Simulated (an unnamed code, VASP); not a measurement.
# MnAu2 in two plane-wave programs, part 2 of 2

One calculation is typed for both programs; each brings its own data sets and cutoff. How far apart do they land? The cell is taken from a series of VASP runs on this material, whose earlier steps may have relaxed, scaled or displaced it; both programs get it as it stands.

VASP 6.6.1 and the unnamed code.

So far: Starting point; the unnamed code: relaxation of cell and atoms, PBE.

### Step 3. VASP: relaxation of cell and atoms, PBE

Level of this step: PBE, spin-polarised from a ferromagnetic start (one magnetic atom a cell); plane waves and PAW (Au, Mn_pv) (VASP).

The same cell, functional, mesh and smearing now go to VASP, with its own data sets and cutoff.

Lines of VASP's logs that name or quote its potential files are left out.

Contents of INCAR:

```
SYSTEM = MnAu2
PREC = Accurate
ENCUT = 450
EDIFF = 1E-06
NELM = 100
ISMEAR = 1
SIGMA = 0.15
LREAL = .FALSE.
ALGO = Normal
GGA = PE
NBANDS = 28
ISPIN = 2
MAGMOM = 0 0 4
LASPH = .TRUE.
LMAXMIX = 4
LORBIT = 11
LWAVE = .FALSE.
LCHARG = .FALSE.
KPAR = 4
IBRION = 2
NSW = 50
ISIF = 3
EDIFFG = -0.006
```

Contents of POSCAR:

```
MnAu2
1.0
   -1.6975475654      1.6975475654      4.3886081038
    1.6975475654     -1.6975475654      4.3886081038
    1.6975475654      1.6975475654     -4.3886081038
Au Mn
2 1
Direct
    0.3396681442      0.3396681442      0.0000000000
    0.6603318558      0.6603318558      0.0000000000
    0.0000000000      0.0000000000      0.0000000000
```

Contents of KPOINTS:

```
Automatic mesh
0
Gamma
14 14 14
0 0 0
```

PAW data sets: Au and Mn_pv (PBE family, release 64).

Launch:

```bash
$ mpirun -np 4 vasp_std
```

Numbers of over 12 decimals in the logs are rounded to 6 here.

What it wrote:

```text
[banner, memory and clock lines left out]
running    4 mpi-ranks, on    1 nodes
 distrk:  each k-point on    1 cores,    4 groups
 distr:  one band on    1 cores,    1 groups

 POSCAR found type information on POSCAR AuMn
 POSCAR found :  2 types and       3 ions
 LDA part: xc-table for (Slater+PW92), standard interpolation
 POSCAR, INCAR and KPOINTS ok, starting setup
 FFT: planning ... GRIDC
 FFT: planning ... GRID_SOFT
 FFT: planning ... GRID
 WAVECAR not read
 entering main loop
       N       E                     dE             d eps       ncg     rms          rms(c)
DAV:   1     0.274208832827E+03    0.27421E+03   -0.16855E+04 27912   0.120E+03
DAV:   2    -0.661043980806E+01   -0.28082E+03   -0.26374E+03 27900   0.333E+02
DAV:   3    -0.169594840522E+02   -0.10349E+02   -0.10199E+02 30420   0.717E+01
DAV:   4    -0.170671383102E+02   -0.10765E+00   -0.10760E+00 30504   0.716E+00
DAV:   5    -0.170691722673E+02   -0.20340E-02   -0.20339E-02 29548   0.988E-01    0.141E+01
DAV:   6    -0.161050289923E+02    0.96414E+00   -0.53382E+00 29276   0.259E+01    0.106E+01
DAV:   7    -0.158942206031E+02    0.21081E+00   -0.15078E+00 29404   0.250E+01    0.780E+00
DAV:   8    -0.157879913033E+02    0.10623E+00   -0.23839E-01 29436   0.543E+00    0.380E+00
DAV:   9    -0.157806748892E+02    0.73164E-02   -0.34963E-02 31504   0.242E+00    0.161E+00
DAV:  10    -0.157812852712E+02   -0.61038E-03   -0.12049E-02 29340   0.109E+00    0.183E-01
DAV:  11    -0.157813740336E+02   -0.88762E-04   -0.10027E-03 29304   0.342E-01    0.625E-02
DAV:  12    -0.157813880978E+02   -0.14064E-04   -0.13712E-04 29776   0.792E-02    0.398E-02
DAV:  13    -0.157813917123E+02   -0.36145E-05   -0.92123E-06 30048   0.216E-02    0.124E-02
DAV:  14    -0.157813914053E+02    0.30698E-06   -0.11995E-06 19872   0.856E-03
   1 F= -.15781391E+02 E0= -.15781471E+02  d E =-.157814E+02  mag=     4.0502
 curvature:   0.00 expect dE= 0.000E+00 dE for cont linesearch  0.000E+00
 trial: gam= 0.00000 g(F)=  0.349E-07 g(S)=  0.686E-05 ort = 0.000E+00 (trialstep = 0.100E+01)
 search vector abs. value=  0.690E-05
 bond charge predicted
       N       E                     dE             d eps       ncg     rms          rms(c)
DAV:   1    -0.157815134050E+02   -0.12169E-03   -0.19303E-03 29560   0.386E-01    0.900E-02
DAV:   2    -0.157814160278E+02    0.97377E-04   -0.35144E-04 29424   0.230E-01    0.826E-02
DAV:   3    -0.157814000304E+02    0.15997E-04   -0.52031E-05 29372   0.122E-01    0.297E-02
DAV:   4    -0.157813974469E+02    0.25836E-05   -0.61967E-06 29428   0.258E-02    0.136E-02
DAV:   5    -0.157813965129E+02    0.93400E-06   -0.83869E-07 18304   0.923E-03
   2 F= -.15781397E+02 E0= -.15781477E+02  d E =-.510757E-05  mag=     4.0510
 trial-energy change:   -0.000005  1 .order   -0.000003   -0.000007   -0.000000
 step:   1.0127(harm=  1.0127)  dis= 0.00003  next Energy=   -15.781395 (dE=-0.349E-05)
 reached required accuracy - stopping structural energy minimisation
```

Parts of OUTCAR (step 3):

```text
ion  position               nearest neighbor table
   1  0.340  0.340  0.000-   3 2.78   3 2.78   3 2.78   3 2.78   2 2.81   2 2.87   2 2.87   2 2.87
                             2 2.87   3 2.98
   2  0.660  0.660  0.000-   3 2.78   3 2.78   3 2.78   3 2.78   1 2.81   1 2.87   1 2.87   1 2.87
                             1 2.87   3 2.98
   3  0.000  0.000  0.000-   2 2.78   2 2.78   2 2.78   1 2.78   2 2.78   1 2.78   1 2.78   1 2.78
                             1 2.98   2 2.98

  LATTYP: Found a body centered tetragonal cell.
 ALAT       =     3.3950951308
 C/A-ratio  =     2.5852637023

 Subroutine GETGRP returns: Found 16 space group operations
 (whereof 16 operations were pure point group operations)

The static configuration has the point symmetry D_4h.

 Found    244 irreducible k-points:

   k-points           NKPTS =    244   k-points in BZ     NKDIM =    244   number of bands    NBANDS=     28

   dimension x,y,z NGX =    36 NGY =   36 NGZ =   36
   dimension x,y,z NGXF=    72 NGYF=   72 NGZF=   72

   ENCUT  =  450.0 eV  33.07 Ry    5.75 a.u.   8.65  8.65  8.65*2*pi/ulx,y,z

   NELECT =      35.0000    total number of electrons

 k-points in reciprocal lattice and weights: Automatic mesh
   0.00000000  0.00000000  0.00000000       0.000
   0.07142857 -0.00000000  0.00000000       0.003
   0.14285714  0.00000000  0.00000000       0.003
   0.21428571 -0.00000000  0.00000000       0.003
   0.28571429  0.00000000  0.00000000       0.003
   0.35714286 -0.00000000  0.00000000       0.003
   0.42857143 -0.00000000  0.00000000       0.003
   0.50000000 -0.00000000  0.00000000       0.001
   0.07142857  0.07142857  0.00000000       0.003
[...]
-0.42857143 -0.42857143  0.42857143       0.001
   0.50000000  0.50000000  0.50000000       0.000

 average (electrostatic) potential at core
       1 -65.2547       2 -65.2547       3 -66.2319

 E-fermi :   8.6125

 spin component 1
 k-point     1 :       0.0000    0.0000    0.0000
  band No.  band energies     occupation
    ...
     15       5.6890      1.00000
     16       6.0936      1.00000
     17       6.0936      1.00000
     18       6.4971      1.00000
     19       6.8764      1.00000
     20      10.7536     -0.00000
     21      11.0071     -0.00000
     22      17.6778      0.00000
     23      17.6778      0.00000
     24      17.8438      0.00000
    ...

 k-point     2 :       0.0714   -0.0000    0.0000
  band No.  band energies     occupation
    ...
     15       5.6777      1.00000
     16       6.0886      1.00000
     17       6.3213      1.00000
     18       6.4853      1.00000
     19       6.9348      1.00000
     20      10.4465     -0.00000
     21      11.5119     -0.00000
     22      16.2629      0.00000
     23      17.0849      0.00000
     24      17.3552      0.00000
    ...

 k-point     3 :       0.1429    0.0000    0.0000
  band No.  band energies     occupation
    ...
     15       5.7378      1.00000
     16       6.0771      1.00000
     17       6.4561      1.00000
     18       6.6174      1.00000
     19       7.0783      1.00000
     20      10.1553     -0.00000
     21      12.3386      0.00000
     22      14.3811      0.00000
     23      15.8918      0.00000
     24      17.1608      0.00000
    ...

 k-point     4 :       0.2143   -0.0000    0.0000
  band No.  band energies     occupation
    ...
     15       5.8239      1.00000
     16       6.0858      1.00000
     17       6.4228      1.00000
     18       6.8514      1.00000
     19       7.2103      1.00000
     20       9.8704     -0.00000
     21      12.5062      0.00000
     22      13.3403      0.00000
     23      14.9003      0.00000
     24      17.2229      0.00000
    ...

 k-point     5 :       0.2857    0.0000    0.0000
  band No.  band energies     occupation
    ...
     15       5.8914      1.00000
     16       6.1916      1.00000
     17       6.3958      1.00000
     18       7.0314      1.00000
     19       7.2354      1.00000
     20       9.4753     -0.00000
     21      10.8188     -0.00000
     22      13.6010      0.00000
     23      15.0225      0.00000
     24      17.5791      0.00000
    ...

 k-point     6 :       0.3571   -0.0000    0.0000
  band No.  band energies     occupation
    ...
     15       5.9447      1.00000
     16       6.3746      1.00000
     17       6.4205      1.00000
     18       7.1063      1.00000
     19       7.1879      1.00000
     20       8.8067     -0.03477
     21       9.4448     -0.00000
     22      13.1452      0.00000
     23      16.2973      0.00000
     24      18.2210      0.00000
    ...

  Total       -0.0151273     -0.0151273      0.0054657      0.0000000      0.0000000      0.0000000
  in kB       -0.4789055     -0.4789055      0.1730355      0.0000000      0.0000000      0.0000000
  external PRESSURE =      -0.2615919 kB  Pullay stress =       0.0000000 kB

  energy-cutoff  :      450.00
  volume of cell :       50.61
      direct lattice vectors                 reciprocal lattice vectors
    -1.697646865  1.697646865  4.390019863     0.000000000  0.294525328  0.113894701
     1.697646865 -1.697646865  4.390019863     0.294525328  0.000000000  0.113894701
     1.697646865  1.697646865 -4.390019863     0.294525328  0.294525328  0.000000000

 POSITION                                       TOTAL-FORCE (eV/Angst)
 -----------------------------------------------------------------------------------
      1.69765      1.69765     -1.40769        -0.000000     -0.000000      0.001690
      0.00000      0.00000      5.79771         0.000000      0.000000     -0.001690
      1.69765      1.69765     -4.39002         0.000000      0.000000      0.000000
 -----------------------------------------------------------------------------------
    total drift:                               -0.000000     -0.000000      0.000000

  FREE ENERGIE OF THE ION-ELECTRON SYSTEM (eV)
  ---------------------------------------------------
  free  energy   TOTEN  =       -15.7813965129 eV

  energy  without entropy=      -15.7816389897  energy(sigma->0) =      -15.78147734

 reached required accuracy - stopping structural energy minimisation

 total charge
# of ion       s       p       d       tot
------------------------------------------
    1        0.620   0.382   8.691   9.693
    2        0.620   0.382   8.691   9.693
    3        0.259   6.199   4.939  11.397
--------------------------------------------------
tot          1.498   6.963  22.322  30.783

 magnetization (x)
# of ion       s       p       d       tot
------------------------------------------
    1       -0.035  -0.026   0.093   0.031
    2       -0.035  -0.026   0.093   0.031
    3        0.029   0.017   3.839   3.884
--------------------------------------------------
tot         -0.042  -0.036   4.024   3.946

[... 6 further parts left out ...]
```

CONTCAR:

```
MnAu2
   1.00000000000000
    -1.6976468654234340    1.6976468654234340    4.3900198629945546
     1.6976468654234340   -1.6976468654234340    4.3900198629945546
     1.6976468654234340    1.6976468654234340   -4.3900198629945546
  Au              Mn
     2     1
Direct
     0.3396714512544839    0.3396714512544839    1.0000000000000000
     0.6603285487455161    0.6603285487455161    0.0000000000000000
     0.0000000000000000    0.0000000000000000    1.0000000000000000
```

The run keeps the 16 symmetry operations of its start, so it cannot find a distortion of lower symmetry.

### Step 4. Side by side

Known differences besides the potentials themselves: both relaxations stop at a tolerance, which leaves soft axes loose, and VASP keeps its plane-wave basis; the data sets hold 53 valence electrons in the unnamed code (default PAW (the set named soft_2) files) and 35 in VASP; the cutoff is 420 eV in the unnamed code and 450 eV in VASP; the unnamed code adds a Pulay correction to the stress that steers its cell, VASP none; site moments are counted in spheres of each program's own size. Total energies have different zeros and are not compared.

Compared:

```
                                         quantity  unnamed  VASP  difference
                                      volume (Å³)   50.69  50.61     +0.17 %
edge a after relaxation, in the typed setting (Å)   5.007  5.004     +0.07 %
                                total moment (μB)    4.05   4.05        0.00
                               moment on Mn3 (μB)    3.91   3.88       +0.03
                               moment on Au1 (μB)    0.05   0.03       +0.02
                               moment on Au2 (μB)    0.05   0.03       +0.02
```

The walks stopped with 0.02 GPa left in the unnamed code and -0.03 GPa in VASP; each walk ends within a tolerance, so the volume difference is uncertain by about these residues over the bulk modulus, most in soft cells.

### Step 5. Outcome

```yaml
difference_in_volume_relaxation_of_cell_and_atoms_pbe: 0.17 %
```

**Reading.** The difference in volume is 0.17 % (relaxation of cell and atoms, PBE), within the 1.2 % picked in this series as the mark of a large difference, as far as the stopping tolerances let one tell. How closely two codes agree says nothing of how well the functional describes the real material.

[Lines on the potential files, build, host, timing and source positions are cut from VASP's logs without a mark.]

[Logs are printed without paths, hosts, clocks, repeated set-up lines and the standing remarks that a program may print on its own settings, such as how far it seeks lower states.]

[Hosts, paths, dates, database ids (printed as entryN), source tags and the programs' standing remarks are cut or masked in the printed files.]
